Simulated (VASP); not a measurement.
# YSb (Fm-3m) in VASP: single point with PBEsol

Aim: the single point of YSb with PBEsol.

Program: VASP 6.6.1. These are calculated values, not measurements. Logs are shortened: lines on timing, memory, paths and dates and some standing lists are left out, and cuts for length are marked.

### Step 1. The cell of the first run

It takes space group Fm-3m (No. 225, cubic). Conventional cell: a = 6.190 Å, b = 6.190 Å, c = 6.190 Å, α = 90.00°, β = 90.00°, γ = 90.00°. Y (site symmetry m-3m) has 6 Sb at 3.10 Å within 4.1 Å. Within 4.1 Å of Sb (site symmetry m-3m) lie 6 Y at 3.10 Å.

### Step 2. Single point, PBEsol

The input, INCAR:

```
  ALGO = Normal
  EDIFF = 1E-6
  ENCUT = 520
  GGA = PS
  ISIF = 2
  ISMEAR = -1
  LASPH = True
  LCHARG = False
  LREAL = False
  LWAVE = False
  NBANDS = 15
  NELM = 80
  PREC = Accurate
  SIGMA = 0.1
```

The input, KPOINTS:

```
k-points
0
Gamma
  10 10 10
```

The input, POSCAR:

```
YSb
1.0
    0.0000000000      3.0950000000      3.0950000000
    3.0950000000      0.0000000000      3.0950000000
    3.0950000000      3.0950000000      0.0000000000
Y Sb
1 1
Direct
    0.5000000000      0.5000000000      0.5000000000
    0.0000000000      0.0000000000      0.0000000000
```

Potentials or basis: VASP PAW PBE potentials, release 64 (Y_sv, Sb).

Started as:

```bash
$ cat potpaw_PBE.64/Y_sv/POTCAR potpaw_PBE.64/Sb/POTCAR > POTCAR
$ mpirun -np 1 vasp_std > vasp.out
```

OUTCAR:

```text
EDIFF = 1E-6
   ENCUT = 520
   GGA = PS
   ISIF = 2
   ISMEAR = -1
   LASPH = True
   LREAL = False
   NELM = 80
   PREC = Accurate

 ion  position               nearest neighbor table
   1  0.500  0.500  0.500-   2 3.10   2 3.10   2 3.10   2 3.10   2 3.10   2 3.10
   2  0.000  0.000  0.000-   1 3.10   1 3.10   1 3.10   1 3.10   1 3.10   1 3.10

  LATTYP: Found a face centered cubic cell.
 ALAT       =     6.1900000000

  Lattice vectors:

 A1 = (   0.0000000000,   3.0950000000,   3.0950000000)
 A2 = (   3.0950000000,   0.0000000000,   3.0950000000)
 A3 = (   3.0950000000,   3.0950000000,   0.0000000000)

Analysis of symmetry for initial positions (statically):
=====================================================================
 Subroutine PRICEL returns:
 Original cell was already a primitive cell.

 Routine SETGRP: Setting up the symmetry group for a
 face centered cubic supercell.

 Subroutine GETGRP returns: Found 48 space group operations
 (whereof 48 operations were pure point group operations)
 out of a pool of 48 trial point group operations.

The static configuration has the point symmetry O_h .

Analysis of symmetry for dynamics (positions and initial velocities):
=====================================================================
 Subroutine PRICEL returns:
 Original cell was already a primitive cell.

 Routine SETGRP: Setting up the symmetry group for a
 face centered cubic supercell.

 Subroutine GETGRP returns: Found 48 space group operations
 (whereof 48 operations were pure point group operations)
 out of a pool of 48 trial point group operations.

The dynamic configuration has the point symmetry O_h .

 Subroutine INISYM returns: Found 48 space group operations
 (whereof 48 operations are pure point group operations),
 and found     1 'primitive' translations

----------------------------------------------------------------------------------------

                                     Primitive cell

  volume of cell :      59.2942

  direct lattice vectors                    reciprocal lattice vectors
     0.000000000  3.095000000  3.095000000    -0.161550889  0.161550889  0.161550889
     3.095000000  0.000000000  3.095000000     0.161550889 -0.161550889  0.161550889
     3.095000000  3.095000000  0.000000000     0.161550889  0.161550889 -0.161550889

  length of vectors
     4.376990976  4.376990976  4.376990976     0.279814347  0.279814347  0.279814347

  position of ions in fractional coordinates (direct lattice)
     0.500000000  0.500000000  0.500000000
[... 89 lines left out ...]
   NELECT =      16.0000    total number of electrons
   NUPDOWN=      -1.0000    fix difference up-down
   EMIN   =  10.00;   EMAX   =-10.00  energy-range for DOS
   EFERMI =   0.00;   METHOD = LEGACY
   ISMEAR =    -1;   SIGMA  =   0.10  broadening in eV -4-tet -1-fermi 0-gaus
   EFERMI_NEDOS =   21; number of points for ismear=-14 and -15
   IALGO  =     38    algorithm
   IMIX   =      4    mixing-type and parameters
     AMIX     =   0.40;   BMIX     =  1.00
     AMIX_MAG =   1.60;   BMIX_MAG =  1.00
  volume/ion in A,a.u.               =      29.65       200.07
  Fermi-wavevector in a.u.,A,eV,Ry     =   1.057899  1.999139 15.226962  1.119150
  Thomas-Fermi vector in A             =   2.193189
   LORBIT       =      0    0 simple, 1 ext, 2 COOP (PROOUT), +10 PAW based schemes
   GGA     = PS    functional components
   LHFCALC =     F    Hartree Fock is set to
   AEXX    =    0.0000 exact exchange contribution
   IVDW    =     0    specifies the selected vdW correction
   LEPSILON=     F    determine dielectric tensor
   LRPA    =     F    only Hartree local field effects (RPA)
 non-spin polarized calculation
  energy-cutoff  :      520.00
  volume of cell :       59.29
 maximum number of plane-waves:      1639
 NGX is ok and might be reduce to    36
   NGX = 17   NGY = 17   NGZ = 17

 number of electron      15.9999999 magnetization

 Free energy of the ion-electron system (eV)
  ---------------------------------------------------
  ext. energy  EPLUGINS =         0.00000000
  ---------------------------------------------------
  free energy    TOTEN  =       -13.77045649 eV

  energy without entropy =      -13.75987542  energy(sigma->0) =      -13.76516596

 E-fermi :   5.0133     XC(G=0):  -9.7918

 val. band max:        4.9350006834   @ k =   0.3000   0.3000   0.0000
 cond. band min:       5.0552367200   @ k =   0.1000   0.0000   0.0000
 fundamental gap:      0.1202360366
 Fermi energy:         5.0132540589

 k-point     1 :       0.0000    0.0000    0.0000
  band No.  band energies     occupation
      1     -37.8005      2.00000
      2     -17.7817      2.00000
      3     -17.7817      2.00000
      4     -17.7817      2.00000
      5      -4.8651      2.00000
      6       5.7389      0.00141
      7       5.7389      0.00141
      8       5.7389      0.00141
      9       6.0639      0.00005
     10       6.0639      0.00005
     11       6.0639      0.00005
     12       6.6844      0.00000
     13       6.6844      0.00000
     14       8.8464      0.00000
[... 401 lines left out ...]
      2     -17.8497      2.00000
      3     -17.8093      2.00000
      4     -17.8066      2.00000
      5      -3.8036      2.00000
      6       1.9638      2.00000
      7       3.7333      1.99999
      8       4.1396      1.99968
      9       5.2603      0.15589
     10       7.5480      0.00000
     11       8.3518      0.00000
     12       8.6052      0.00000
     13       9.2345      0.00000
     14       9.7803      0.00000
     15      13.4641      0.00000

 [... further k-points ...]

------------------------ aborting loop because EDIFF is reached ----------------------------------------

  FORCE on cell =-STRESS in cart. coord.  units (eV):
  Direction    XX          YY          ZZ          XY          YZ          ZX
  --------------------------------------------------------------------------------------
  -------------------------------------------------------------------------------------
  Total       -0.7817866     -0.7817866     -0.7817866      0.0000000      0.0000000     -0.0000000
  in kB      -21.1245194    -21.1245194    -21.1245194      0.0000000      0.0000000     -0.0000000
  external PRESSURE =     -21.1245194 kB  Pullay stress =       0.0000000 kB

 VOLUME and BASIS-vectors are now :
 -----------------------------------------------------------------------------
  energy-cutoff  :      520.00
  volume of cell :       59.29
      direct lattice vectors                 reciprocal lattice vectors
     0.000000000  3.095000000  3.095000000    -0.161550889  0.161550889  0.161550889
     3.095000000  0.000000000  3.095000000     0.161550889 -0.161550889  0.161550889
     3.095000000  3.095000000  0.000000000     0.161550889  0.161550889 -0.161550889

 POSITION                                       TOTAL-FORCE (eV/Angst)
 -----------------------------------------------------------------------------------
      3.09500      3.09500      3.09500        -0.000000      0.000000     -0.000000
      0.00000      0.00000      0.00000         0.000000     -0.000000      0.000000
 -----------------------------------------------------------------------------------
    total drift:                                0.000000      0.000000      0.000000

  FREE ENERGIE OF THE ION-ELECTRON SYSTEM (eV)
  ---------------------------------------------------
  free  energy   TOTEN  =       -13.7704564936 eV

  energy  without entropy=      -13.7598754171  energy(sigma->0) =      -13.76516596
```

OSZICAR:

```text
N       E                     dE             d eps       ncg     rms          rms(c)
DAV:   1     0.525322780278E+02    0.52532E+02   -0.69467E+03  1410   0.923E+02
DAV:   2    -0.104660802694E+02   -0.62998E+02   -0.59821E+02  1905   0.207E+02
DAV:   3    -0.144930664017E+02   -0.40270E+01   -0.39818E+01  2358   0.365E+01
DAV:   4    -0.146049199546E+02   -0.11185E+00   -0.11180E+00  1799   0.556E+00
DAV:   5    -0.146070971795E+02   -0.21772E-02   -0.21771E-02  1996   0.685E-01    0.248E+01
DAV:   6    -0.138499228561E+02    0.75717E+00   -0.88486E-01  1601   0.546E+00    0.180E+01
DAV:   7    -0.137992104098E+02    0.50712E-01   -0.59282E-01  1990   0.447E+00    0.406E+00
DAV:   8    -0.137729517095E+02    0.26259E-01   -0.15851E-01  1550   0.249E+00    0.461E-01
DAV:   9    -0.137704130150E+02    0.25387E-02   -0.11953E-02  1571   0.767E-01    0.213E-01
DAV:  10    -0.137704449114E+02   -0.31896E-04   -0.55391E-04  1853   0.180E-01    0.223E-01
DAV:  11    -0.137704623506E+02   -0.17439E-04   -0.98037E-05  1749   0.883E-02    0.117E-01
DAV:  12    -0.137704576882E+02    0.46623E-05   -0.49139E-06  1839   0.195E-02    0.165E-02
DAV:  13    -0.137704565792E+02    0.11091E-05   -0.21742E-06  1890   0.767E-03    0.646E-03
DAV:  14    -0.137704564936E+02    0.85578E-07   -0.11350E-07   943   0.223E-03
   1 F= -.13770456E+02 E0= -.13765166E+02  d E =-.105811E-01
```

stdout:

```text
POSCAR found type information on POSCAR Y Sb
 POSCAR found :  2 types and       2 ions
 scaLAPACK will be used
 -----------------------------------------------------------------------------
|                                                                             |
|                                                                             |
|     You enforced a specific xc type in the INCAR file but a different       |
|     I HOPE YOU KNOW WHAT YOU ARE DOING!                                     |
|                                                                             |
 -----------------------------------------------------------------------------

 LDA part: xc-table for (Slater+PW92), standard interpolation
 POSCAR, INCAR and KPOINTS ok, starting setup
 FFT: planning ... GRIDC
 FFT: planning ... GRID_SOFT
 FFT: planning ... GRID
 WAVECAR not read
 entering main loop
```

It took 49 s on 1 thread of Intel Xeon Platinum 8259CL at 2.50GHz (Skylake/Cascade Lake), shared host; peak memory 0.25 GiB.

Results:

* Free energy: -13.7705 eV
* Pressure: -2.1 GPa
* Band gap on the k mesh: zero (bands 8 and 9 overlap by 1.22 eV)

Caveat: the PAW data sets were made with another functional, which shifts forces and pressure a little; spin-orbit coupling is left out, which moves the levels of the heavy elements.

The gap in the log of VASP goes by the Fermi energy; the results here count the filled bands.